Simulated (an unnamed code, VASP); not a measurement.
# Cross-check of LiH51C25S5N8O15 (ionic liquid MMIM+ methanesulfonate with Li salt at 400 K) between VASP and the unnamed code

Aim: how closely do two programs agree when they are given the same cell, functional and k mesh? The cell is taken from a series of runs on this material, whose earlier steps may have relaxed, scaled, displaced or heated it; both programs get it as it stands.

Main program and level: unnamed code; plane waves, with VASP 6.6.1 beside it; PBE.

### 1. Set-up

The cell holds 210 atoms: 50 C, 16 N, 102 H, 10 S, 30 O and 2 Li. Cell: a = 13.042 Å, b = 13.042 Å, c = 13.042 Å, α = 90.0°, β = 90.0°, γ = 90.0°. As first built, before any earlier steps moved the atoms or strained the cell (in the runner's words): 8 MMIM+, 10 methanesulfonate, 2 Li+ placed at random, at 1.3 g/cm^3; overlaps pushed apart, then 10 ps at 700 K with Joung-Cheatham ions (J. Phys. Chem. B 112, 9020 (2008)); MMFF94 bonds, angles, torsions, charges and radii (Halgren, J. Comput. Chem. 17, 490 (1996)) in harmonic and 12-6 forms; charges of ions scaled by 0.8. Snapshot after 30 ps at 400 K and fixed volume.

### 2. The unnamed code: single point, PBE

The unnamed code runs on its default PAW (the set named soft_2) files.

With cell and atoms fixed, the geometry can't cause a difference; cores, projectors, grids and the points listed under the comparison can.

input.yaml

```yaml
crystal:
  lattice:
    - [13.04169, 0.0, 0.0]
    - [0.0, 13.04169, 0.0]
    - [0.0, 0.0, 13.04169]
  atoms:
    - { symbol: C, position: [0.31336, 0.20238, 0.18683] }
    - { symbol: "N", position: [0.21688, 0.24748, 0.15414] }
    - { symbol: C, position: [0.19612, 0.34622, 0.11816] }
    - { symbol: C, position: [0.09241, 0.3502, 0.11203] }
    - { symbol: "N", position: [0.04859, 0.26331, 0.14058] }
    - { symbol: C, position: [0.94217, 0.23449, 0.13605] }
    - { symbol: C, position: [0.12268, 0.20237, 0.16883] }
    - { symbol: H, position: [0.37684, 0.22415, 0.13894] }
    - { symbol: H, position: [0.32987, 0.23231, 0.26481] }
    - { symbol: H, position: [0.30828, 0.11717, 0.19587] }
    - { symbol: H, position: [0.26269, 0.39294, 0.08892] }
    - { symbol: H, position: [0.04427, 0.41262, 0.08646] }
    - { symbol: H, position: [0.94658, 0.15615, 0.12208] }
    - { symbol: H, position: [0.90396, 0.26028, 0.20612] }
    - { symbol: H, position: [0.9085, 0.26849, 0.06748] }
    - { symbol: H, position: [0.11142, 0.12635, 0.19683] }
    - { symbol: C, position: [0.42914, 0.61133, 0.81122] }
    - { symbol: "N", position: [0.45609, 0.58639, 0.70942] }
    - { symbol: C, position: [0.39522, 0.5272, 0.65304] }
    - { symbol: C, position: [0.42883, 0.52767, 0.55255] }
    - { symbol: "N", position: [0.51226, 0.59983, 0.55038] }
    - { symbol: C, position: [0.57192, 0.62358, 0.46004] }
    - { symbol: C, position: [0.52867, 0.62913, 0.6473] }
    - { symbol: H, position: [0.46074, 0.55668, 0.86407] }
    - { symbol: H, position: [0.45897, 0.68396, 0.82595] }
    - { symbol: H, position: [0.34374, 0.61867, 0.81914] }
    - { symbol: H, position: [0.33288, 0.48722, 0.6873] }
    - { symbol: H, position: [0.40544, 0.49673, 0.47945] }
    - { symbol: H, position: [0.51407, 0.64351, 0.39784] }
    - { symbol: H, position: [0.62375, 0.68913, 0.47475] }
    - { symbol: H, position: [0.61826, 0.56108, 0.44782] }
    - { symbol: H, position: [0.57935, 0.68803, 0.67466] }
    - { symbol: C, position: [0.71865, 0.6851, 0.92216] }
    - { symbol: "N", position: [0.7955, 0.76384, 0.91495] }
    - { symbol: C, position: [0.79984, 0.8579, 0.95963] }
    - { symbol: C, position: [0.8983, 0.89354, 0.94026] }
    - { symbol: "N", position: [0.94772, 0.81674, 0.88524] }
    - { symbol: C, position: [0.0556, 0.816, 0.86394] }
    - { symbol: C, position: [0.87999, 0.74424, 0.85984] }
    - { symbol: H, position: [0.7413, 0.62501, 0.98125] }
    - { symbol: H, position: [0.64272, 0.71026, 0.94766] }
    - { symbol: H, position: [0.70503, 0.64613, 0.85787] }
    - { symbol: H, position: [0.74686, 0.86935, 0.02116] }
    - { symbol: H, position: [0.94565, 0.94488, 0.98419] }
    - { symbol: H, position: [0.07021, 0.79008, 0.78546] }
    - { symbol: H, position: [0.07894, 0.89878, 0.87738] }
    - { symbol: H, position: [0.09224, 0.75871, 0.91494] }
    - { symbol: H, position: [0.89219, 0.67725, 0.81556] }
    - { symbol: C, position: [0.30632, 0.05803, 0.96182] }
    - { symbol: "N", position: [0.38383, 0.11463, 0.90318] }
    - { symbol: C, position: [0.46346, 0.07981, 0.83764] }
    - { symbol: C, position: [0.52167, 0.16308, 0.81649] }
    - { symbol: "N", position: [0.47291, 0.25217, 0.85162] }
    - { symbol: C, position: [0.50822, 0.35366, 0.84942] }
    - { symbol: C, position: [0.38801, 0.21577, 0.90241] }
    - { symbol: H, position: [0.24216, 0.11092, 0.97869] }
    - { symbol: H, position: [0.28045, 0.9938, 0.91863] }
    - { symbol: H, position: [0.34812, 0.02888, 0.03436] }
    - { symbol: H, position: [0.48075, 0.00159, 0.82062] }
    - { symbol: H, position: [0.59742, 0.17248, 0.77517] }
    - { symbol: H, position: [0.57782, 0.3626, 0.79673] }
    - { symbol: H, position: [0.44571, 0.39749, 0.8216] }
    - { symbol: H, position: [0.52478, 0.3657, 0.93174] }
    - { symbol: H, position: [0.33181, 0.26745, 0.9325] }
    - { symbol: C, position: [0.80815, 0.3909, 0.86013] }
    - { symbol: "N", position: [0.78972, 0.34677, 0.7562] }
    - { symbol: C, position: [0.78012, 0.24754, 0.72792] }
    - { symbol: C, position: [0.78334, 0.243, 0.62412] }
    - { symbol: "N", position: [0.78068, 0.343, 0.59369] }
    - { symbol: C, position: [0.76908, 0.37853, 0.4862] }
    - { symbol: C, position: [0.79615, 0.40243, 0.67431] }
    - { symbol: H, position: [0.87689, 0.43071, 0.85397] }
    - { symbol: H, position: [0.74448, 0.43768, 0.8737] }
    - { symbol: H, position: [0.81805, 0.32607, 0.91536] }
    - { symbol: H, position: [0.77505, 0.1946, 0.79847] }
    - { symbol: H, position: [0.7695, 0.18297, 0.56516] }
    - { symbol: H, position: [0.7061, 0.43111, 0.47574] }
    - { symbol: H, position: [0.83956, 0.41417, 0.45938] }
    - { symbol: H, position: [0.77086, 0.30506, 0.44892] }
    - { symbol: H, position: [0.8067, 0.48808, 0.66822] }
    - { symbol: C, position: [0.99876, 0.131, 0.91072] }
    - { symbol: "N", position: [0.06739, 0.1238, 0.82447] }
    - { symbol: C, position: [0.06415, 0.04682, 0.7461] }
    - { symbol: C, position: [0.13583, 0.07585, 0.67121] }
    - { symbol: "N", position: [0.18011, 0.16488, 0.71043] }
    - { symbol: C, position: [0.26869, 0.21294, 0.66596] }
    - { symbol: C, position: [0.14493, 0.18563, 0.80508] }
    - { symbol: H, position: [0.04522, 0.11843, 0.98294] }
    - { symbol: H, position: [0.97322, 0.21046, 0.91269] }
    - { symbol: H, position: [0.93986, 0.07511, 0.90747] }
    - { symbol: H, position: [0.00566, 0.98226, 0.75234] }
    - { symbol: H, position: [0.16479, 0.0414, 0.59948] }
    - { symbol: H, position: [0.30959, 0.25471, 0.72682] }
    - { symbol: H, position: [0.32119, 0.15606, 0.63271] }
    - { symbol: H, position: [0.23417, 0.26917, 0.61789] }
    - { symbol: H, position: [0.17505, 0.24067, 0.86059] }
    - { symbol: C, position: [0.45211, 0.836, 0.0759] }
    - { symbol: "N", position: [0.49624, 0.834, 0.1766] }
    - { symbol: C, position: [0.44739, 0.85834, 0.2644] }
    - { symbol: C, position: [0.52497, 0.86096, 0.33882] }
    - { symbol: "N", position: [0.61939, 0.8442, 0.29325] }
    - { symbol: C, position: [0.72331, 0.85074, 0.34416] }
    - { symbol: C, position: [0.59639, 0.81491, 0.19927] }
    - { symbol: H, position: [0.3942, 0.89276, 0.07762] }
    - { symbol: H, position: [0.50693, 0.84093, 0.0155] }
    - { symbol: H, position: [0.41263, 0.76461, 0.06915] }
    - { symbol: H, position: [0.36791, 0.8649, 0.26527] }
    - { symbol: H, position: [0.52153, 0.87589, 0.4232] }
    - { symbol: H, position: [0.73089, 0.78956, 0.39925] }
    - { symbol: H, position: [0.79724, 0.8378, 0.29822] }
    - { symbol: H, position: [0.73368, 0.92497, 0.3817] }
    - { symbol: H, position: [0.65234, 0.78918, 0.14325] }
    - { symbol: C, position: [0.04781, 0.36315, 0.53863] }
    - { symbol: "N", position: [0.10149, 0.41439, 0.45981] }
    - { symbol: C, position: [0.17237, 0.36408, 0.39688] }
    - { symbol: C, position: [0.23019, 0.43049, 0.34291] }
    - { symbol: "N", position: [0.20478, 0.52458, 0.38535] }
    - { symbol: C, position: [0.24696, 0.62372, 0.34951] }
    - { symbol: C, position: [0.13415, 0.51242, 0.4621] }
    - { symbol: H, position: [0.99857, 0.30234, 0.51482] }
    - { symbol: H, position: [0.10377, 0.33891, 0.60131] }
    - { symbol: H, position: [0.00852, 0.42588, 0.57547] }
    - { symbol: H, position: [0.16299, 0.28207, 0.3889] }
    - { symbol: H, position: [0.28797, 0.42764, 0.2841] }
    - { symbol: H, position: [0.24257, 0.61975, 0.26107] }
    - { symbol: H, position: [0.2005, 0.68537, 0.38138] }
    - { symbol: H, position: [0.32798, 0.62673, 0.37575] }
    - { symbol: H, position: [0.09711, 0.57012, 0.50382] }
    - { symbol: C, position: [0.12795, 0.54295, 0.75342] }
    - { symbol: S, position: [0.16283, 0.47029, 0.86117] }
    - { symbol: O, position: [0.26045, 0.41843, 0.84276] }
    - { symbol: O, position: [0.07935, 0.39709, 0.863] }
    - { symbol: O, position: [0.16416, 0.55055, 0.94102] }
    - { symbol: H, position: [0.12273, 0.49338, 0.68289] }
    - { symbol: H, position: [0.06131, 0.57817, 0.7744] }
    - { symbol: H, position: [0.19028, 0.59383, 0.74618] }
    - { symbol: C, position: [0.77922, 0.9597, 0.66283] }
    - { symbol: S, position: [0.64648, 0.91954, 0.67106] }
    - { symbol: O, position: [0.6365, 0.86853, 0.76834] }
    - { symbol: O, position: [0.62561, 0.85179, 0.58284] }
    - { symbol: O, position: [0.59861, 0.02028, 0.65421] }
    - { symbol: H, position: [0.79417, 0.95983, 0.57824] }
    - { symbol: H, position: [0.80482, 0.03476, 0.68436] }
    - { symbol: H, position: [0.82747, 0.90285, 0.69987] }
    - { symbol: C, position: [0.99512, 0.8322, 0.19266] }
    - { symbol: S, position: [0.11866, 0.8529, 0.15693] }
    - { symbol: O, position: [0.11202, 0.92204, 0.07216] }
    - { symbol: O, position: [0.15818, 0.75553, 0.12306] }
    - { symbol: O, position: [0.16841, 0.89165, 0.24846] }
    - { symbol: H, position: [0.94892, 0.8093, 0.12425] }
    - { symbol: H, position: [0.99523, 0.7767, 0.25723] }
    - { symbol: H, position: [0.96419, 0.90263, 0.22702] }
    - { symbol: C, position: [0.89228, 0.09606, 0.36477] }
    - { symbol: S, position: [0.00018, 0.05553, 0.4384] }
    - { symbol: O, position: [0.00423, 0.94739, 0.41443] }
    - { symbol: O, position: [0.97244, 0.0901, 0.5395] }
    - { symbol: O, position: [0.0878, 0.10747, 0.39345] }
    - { symbol: H, position: [0.82337, 0.06628, 0.39139] }
    - { symbol: H, position: [0.88714, 0.17705, 0.36048] }
    - { symbol: H, position: [0.90342, 0.06589, 0.29012] }
    - { symbol: C, position: [0.36787, 0.8411, 0.58222] }
    - { symbol: S, position: [0.24157, 0.81003, 0.58021] }
    - { symbol: O, position: [0.20384, 0.87392, 0.66477] }
    - { symbol: O, position: [0.24432, 0.70214, 0.60127] }
    - { symbol: O, position: [0.19694, 0.84213, 0.48444] }
    - { symbol: H, position: [0.39207, 0.79343, 0.51828] }
    - { symbol: H, position: [0.38679, 0.91871, 0.57424] }
    - { symbol: H, position: [0.3926, 0.81066, 0.65109] }
    - { symbol: C, position: [0.94267, 0.76907, 0.54804] }
    - { symbol: S, position: [0.87344, 0.65552, 0.56966] }
    - { symbol: O, position: [0.80013, 0.6843, 0.6526] }
    - { symbol: O, position: [0.94368, 0.58123, 0.61275] }
    - { symbol: O, position: [0.82243, 0.62865, 0.47399] }
    - { symbol: H, position: [0.97686, 0.79215, 0.61677] }
    - { symbol: H, position: [0.00372, 0.76216, 0.4853] }
    - { symbol: H, position: [0.88451, 0.8264, 0.51994] }
    - { symbol: C, position: [0.58791, 0.48048, 0.2131] }
    - { symbol: S, position: [0.48718, 0.49663, 0.12501] }
    - { symbol: O, position: [0.45417, 0.3972, 0.08795] }
    - { symbol: O, position: [0.53133, 0.56455, 0.04937] }
    - { symbol: O, position: [0.4096, 0.54174, 0.18579] }
    - { symbol: H, position: [0.65818, 0.46976, 0.16519] }
    - { symbol: H, position: [0.60791, 0.54938, 0.25824] }
    - { symbol: H, position: [0.5801, 0.41854, 0.2636] }
    - { symbol: C, position: [0.50706, 0.11265, 0.47058] }
    - { symbol: S, position: [0.46117, 0.23917, 0.471] }
    - { symbol: O, position: [0.52847, 0.29182, 0.39816] }
    - { symbol: O, position: [0.47695, 0.28066, 0.57794] }
    - { symbol: O, position: [0.35646, 0.22414, 0.44199] }
    - { symbol: H, position: [0.5895, 0.12161, 0.4855] }
    - { symbol: H, position: [0.46365, 0.09205, 0.53943] }
    - { symbol: H, position: [0.47307, 0.0759, 0.4027] }
    - { symbol: C, position: [0.89707, 0.51468, 0.28233] }
    - { symbol: S, position: [0.89748, 0.56368, 0.15338] }
    - { symbol: O, position: [0.83996, 0.48617, 0.09894] }
    - { symbol: O, position: [0.00192, 0.57735, 0.12512] }
    - { symbol: O, position: [0.84527, 0.66302, 0.15399] }
    - { symbol: H, position: [0.89541, 0.42944, 0.27791] }
    - { symbol: H, position: [0.95644, 0.54904, 0.33355] }
    - { symbol: H, position: [0.82423, 0.53653, 0.31048] }
    - { symbol: C, position: [0.65012, 0.14514, 0.19457] }
    - { symbol: S, position: [0.70515, 0.07435, 0.09289] }
    - { symbol: O, position: [0.63248, 0.99874, 0.06365] }
    - { symbol: O, position: [0.79781, 0.03137, 0.13265] }
    - { symbol: O, position: [0.72979, 0.15258, 0.01674] }
    - { symbol: H, position: [0.6995, 0.20906, 0.21745] }
    - { symbol: H, position: [0.5781, 0.17159, 0.1726] }
    - { symbol: H, position: [0.64001, 0.09053, 0.25416] }
    - { symbol: Li, position: [0.14914, 0.93716, 0.38448] }
    - { symbol: Li, position: [0.12347, 0.62515, 0.05691] }
kpoints:
  mp_grid: { grid: [1, 1, 1] }
hamiltonian:
  xc: pbe
scf:
  occupations: { method: fermi_dirac, width: 0.05 }
output:
  forces: true
  eigenvalues: true
  populations: true
  stress: true
```

Command:

```console
$ dft run input.yaml --threads 4 --pin off --max-ram 15872MiB --backend cpu --events-out ev --progress --plain --runs-dir out
```

Numbers of over 12 decimals in the logs are rounded to 6 here.

The log of the run:

```text
Engine: dft, aarch64-unknown-linux-gnu
Pseudopotentials: kind: paw
Pseudopotential: C, paw, valence charge 4, recommended cutoff 420 eV (normal), C.paw
Pseudopotential: N, paw, valence charge 5, recommended cutoff 420 eV (normal), N.paw
Pseudopotential: H, paw, valence charge 1, recommended cutoff 420 eV (normal), H.paw
Pseudopotential: S, paw, valence charge 6, recommended cutoff 420 eV (normal), S.paw
Pseudopotential: O, paw, valence charge 6, recommended cutoff 420 eV (normal), O.paw
Pseudopotential: Li, paw, valence charge 3, recommended cutoff 420 eV (normal), Li.paw
Functional definition: PBE
  parameter kappa = 0.804
  parameter beta = 0.066725
  exchange = pbe_x(kappa = kappa, mu = beta*pi^2/3)
  correlation = pbe_c(beta = beta)
Crystal: 210 atoms, lattice volume = 2218.205 Å³
Basis set: ecut = 420 eV, 43387 PW (Γ), exchange–correlation on 180×180×180 points (8 copies of the dense FFT grid, shifted against one another)
Bands: 524, of which v1, the nominal top of the filled ones, is band 314 counted from 1 (313 counted from 0)
Symmetry: 1 space group operations
Space group: P1 (ITA 1), of the structure as read, at distance tolerance 1.3e-4 Å
k-points: 1
Non-local potential: C, projectors of the file, l = 0: 2, l = 1: 2, l = 2: 1
Non-local potential: N, projectors of the file, l = 0: 2, l = 1: 2, l = 2: 1
Non-local potential: H, projectors of the file, l = 0: 2, l = 1: 1
Non-local potential: S, projectors of the file, l = 0: 2, l = 1: 2, l = 2: 2
Non-local potential: O, projectors of the file, l = 0: 2, l = 1: 2, l = 2: 1
Non-local potential: Li, projectors of the file, l = 0: 3, l = 1: 2, l = 2: 1
PAW form: soft (Blöchl's): semilocal exchange-correlation on the pseudo side does not see the compensation charge
PAW one-centre angular grid: C, 110 points (default); XC on 64 Gauss nodes
PAW one-centre angular grid: N, 110 points (default); XC on 64 Gauss nodes
PAW one-centre angular grid: H, 110 points (default); XC on 64 Gauss nodes
PAW one-centre angular grid: S, 110 points (default); XC on 64 Gauss nodes
PAW one-centre angular grid: O, 110 points (default); XC on 64 Gauss nodes
PAW one-centre angular grid: Li, 110 points (default); XC on 64 Gauss nodes
Initial density: superposition of atomic densities (neutral atoms: chi_scale 0, normalization atom), corrected by the library's trained network
Initial wavefunctions: pseudopotential atomic-orbital guess
Functional: x = pbe(κ = 0.804, μ = 0.219515), c = pbe(β = 0.066725)
SCF iter   1: F=—  HF=-46756.291108 eV  |F-HF|=—  |Δ(HF+E_count)|=         —  Δρ=6.31e-3  dr2=1.22e0  ethr=1.77e-3  ⟨swp⟩=5.0  Hψ=2260  notcnv=0  defer=171
preconditioner: auto → Resta (q_TF=auto, 2.211 Å⁻¹)  ε∞=2.6  [insulator: Δε(μ)=3.129 eV  Ē_g=15.348 eV  σ=0.050 eV  W_gap=1.00  n_scr=436 (ndim 8)  ℏωp=19.1 eV  f_vac=0.204  D(μ)=0.00/eV (n_scr^D=0)  ε∞_Penn≈2.6]
SCF iter   2: F=—  HF=-46755.953768 eV  |F-HF|=—  |Δ(HF+E_count)|=   3.37e-1  Δρ=3.01e-3  dr2=2.63e-1  ethr=1.95e-4  ⟨swp⟩=3.0  Hψ=918  notcnv=0  defer=202
SCF iter   3: F=—  HF=-46755.934455 eV  |F-HF|=—  |Δ(HF+E_count)|=   1.93e-2  Δρ=1.43e-3  dr2=7.26e-2  ethr=4.18e-5  ⟨swp⟩=2.0  Hψ=604  notcnv=0  defer=202
SCF iter   4: F=—  HF=-46755.919801 eV  |F-HF|=—  |Δ(HF+E_count)|=   1.47e-2  Δρ=5.62e-4  dr2=9.67e-3  ethr=1.16e-5  ⟨swp⟩=2.0  Hψ=618  notcnv=0  defer=202
SCF iter   5: F=—  HF=-46755.918402 eV  |F-HF|=—  |Δ(HF+E_count)|=   1.40e-3  Δρ=3.23e-4  dr2=2.33e-3  ethr=1.54e-6  ⟨swp⟩=2.0  Hψ=899  notcnv=0  defer=202
SCF iter   6: F=—  HF=-46755.918155 eV  |F-HF|=—  |Δ(HF+E_count)|=   2.47e-4  Δρ=1.15e-4  dr2=2.80e-4  ethr=3.71e-7  ⟨swp⟩=2.0  Hψ=631  notcnv=0  defer=202
SCF iter   7: F=—  HF=-46755.918213 eV  |F-HF|=—  |Δ(HF+E_count)|=   5.81e-5  Δρ=3.84e-5  dr2=3.46e-5  ethr=4.47e-8  ⟨swp⟩=2.0  Hψ=618  notcnv=0  defer=202
SCF iter   8: F=—  HF=-46755.918186 eV  |F-HF|=—  |Δ(HF+E_count)|=   2.73e-5  Δρ=1.48e-5  dr2=4.47e-6  ethr=5.51e-9  ⟨swp⟩=2.0  Hψ=635  notcnv=0  defer=202
SCF iter   9: F=—  HF=-46755.918187 eV  |F-HF|=—  |Δ(HF+E_count)|=   1.36e-6  Δρ=6.64e-6  dr2=9.55e-7  ethr=7.11e-10  ⟨swp⟩=2.0  Hψ=631  notcnv=0  defer=202
SCF iter  10: F=—  HF=-46755.918187 eV  |F-HF|=—  |Δ(HF+E_count)|=   1.13e-7  Δρ=2.76e-6  dr2=1.69e-7  ethr=1.52e-10  ⟨swp⟩=2.0  Hψ=630  notcnv=0  defer=202
SCF iter  11: F=-46755.918187 eV  HF=-46755.918187 eV  |F-HF|=4.03e-9  |Δ(HF+E_count)|=   6.59e-9  Δρ=8.65e-7  dr2=1.85e-8  ethr=1.59e-11  ⟨swp⟩=16.0  Hψ=3577  notcnv=0
SCF 1 converged in 11 iterations: F = -46755.918187 eV  dr2 = 1.85e-8
  greatest PAW one-centre occupation: 1.000 electrons in one spin orbital (limit 2), on the Li atom at site 208 (counted from 0), in its partial waves of l = 0
SCF converged after 11 iterations
Free energy (F): -46755.918187 eV
Harris-Foulkes:  -46755.918187 eV  (|F-HF|=4.03e-9)
Internal energy: -46755.918187 eV  (E = F + TS)
E sigma→0 (E₀):  -46755.918187 eV
[...]
--- Löwdin populations: 210 sites ---
  site symbol       q [e]
     0      C      4.3558
     1      N      4.9624
     2      C      4.0772
     3      C      4.0522
     4      N      4.9217
     5      C      4.3318
     6      C      3.9532
     7      H      0.7618
     8      H      0.7588
     9      H      0.7928
    10      H      0.7549
    11      H      0.7610
    12      H      0.7600
    13      H      0.7855
    14      H      0.7680
    15      H      0.7510
    16      C      4.3518
    17      N      4.9396
    18      C      4.0320
    19      C      4.0545
    20      N      4.9426
    21      C      4.3287
    22      C      3.9413
    23      H      0.7633
[...]
202      O      6.8355
   203      O      6.8616
   204      O      6.8694
   205      H      0.7908
   206      H      0.7667
   207      H      0.7934
   208     Li      2.2324
   209     Li      2.2163
  spilling = 0.018079 (of n_electrons = 628.000000)
```

It took 47 s on 4 threads of Arm Neoverse V2, shared host; peak memory 3.3 GiB.

The run ends at a pressure of 3.98 GPa, with forces up to 5.2 eV/Å.

(Continued in part 2 of 2.)

[Lines on the potential files, build, host, timing and source positions are cut from VASP's logs without a mark.]

[Logs are printed without paths, hosts, clocks, repeated set-up lines and the standing remarks that a program may print on its own settings, such as how far it seeks lower states.]

[Hosts, paths, dates, database ids (printed as entryN), source tags and the programs' standing remarks are cut or masked in the printed files.]

[VASP runs that did not converge can be left out without a line of their own.]

[The MMFF94 radii named for the starting cell were scaled by 0.96; in molecules described by MMFF94, hydrogen bound to N, O or S took a small fixed 12-6 site in their place.]
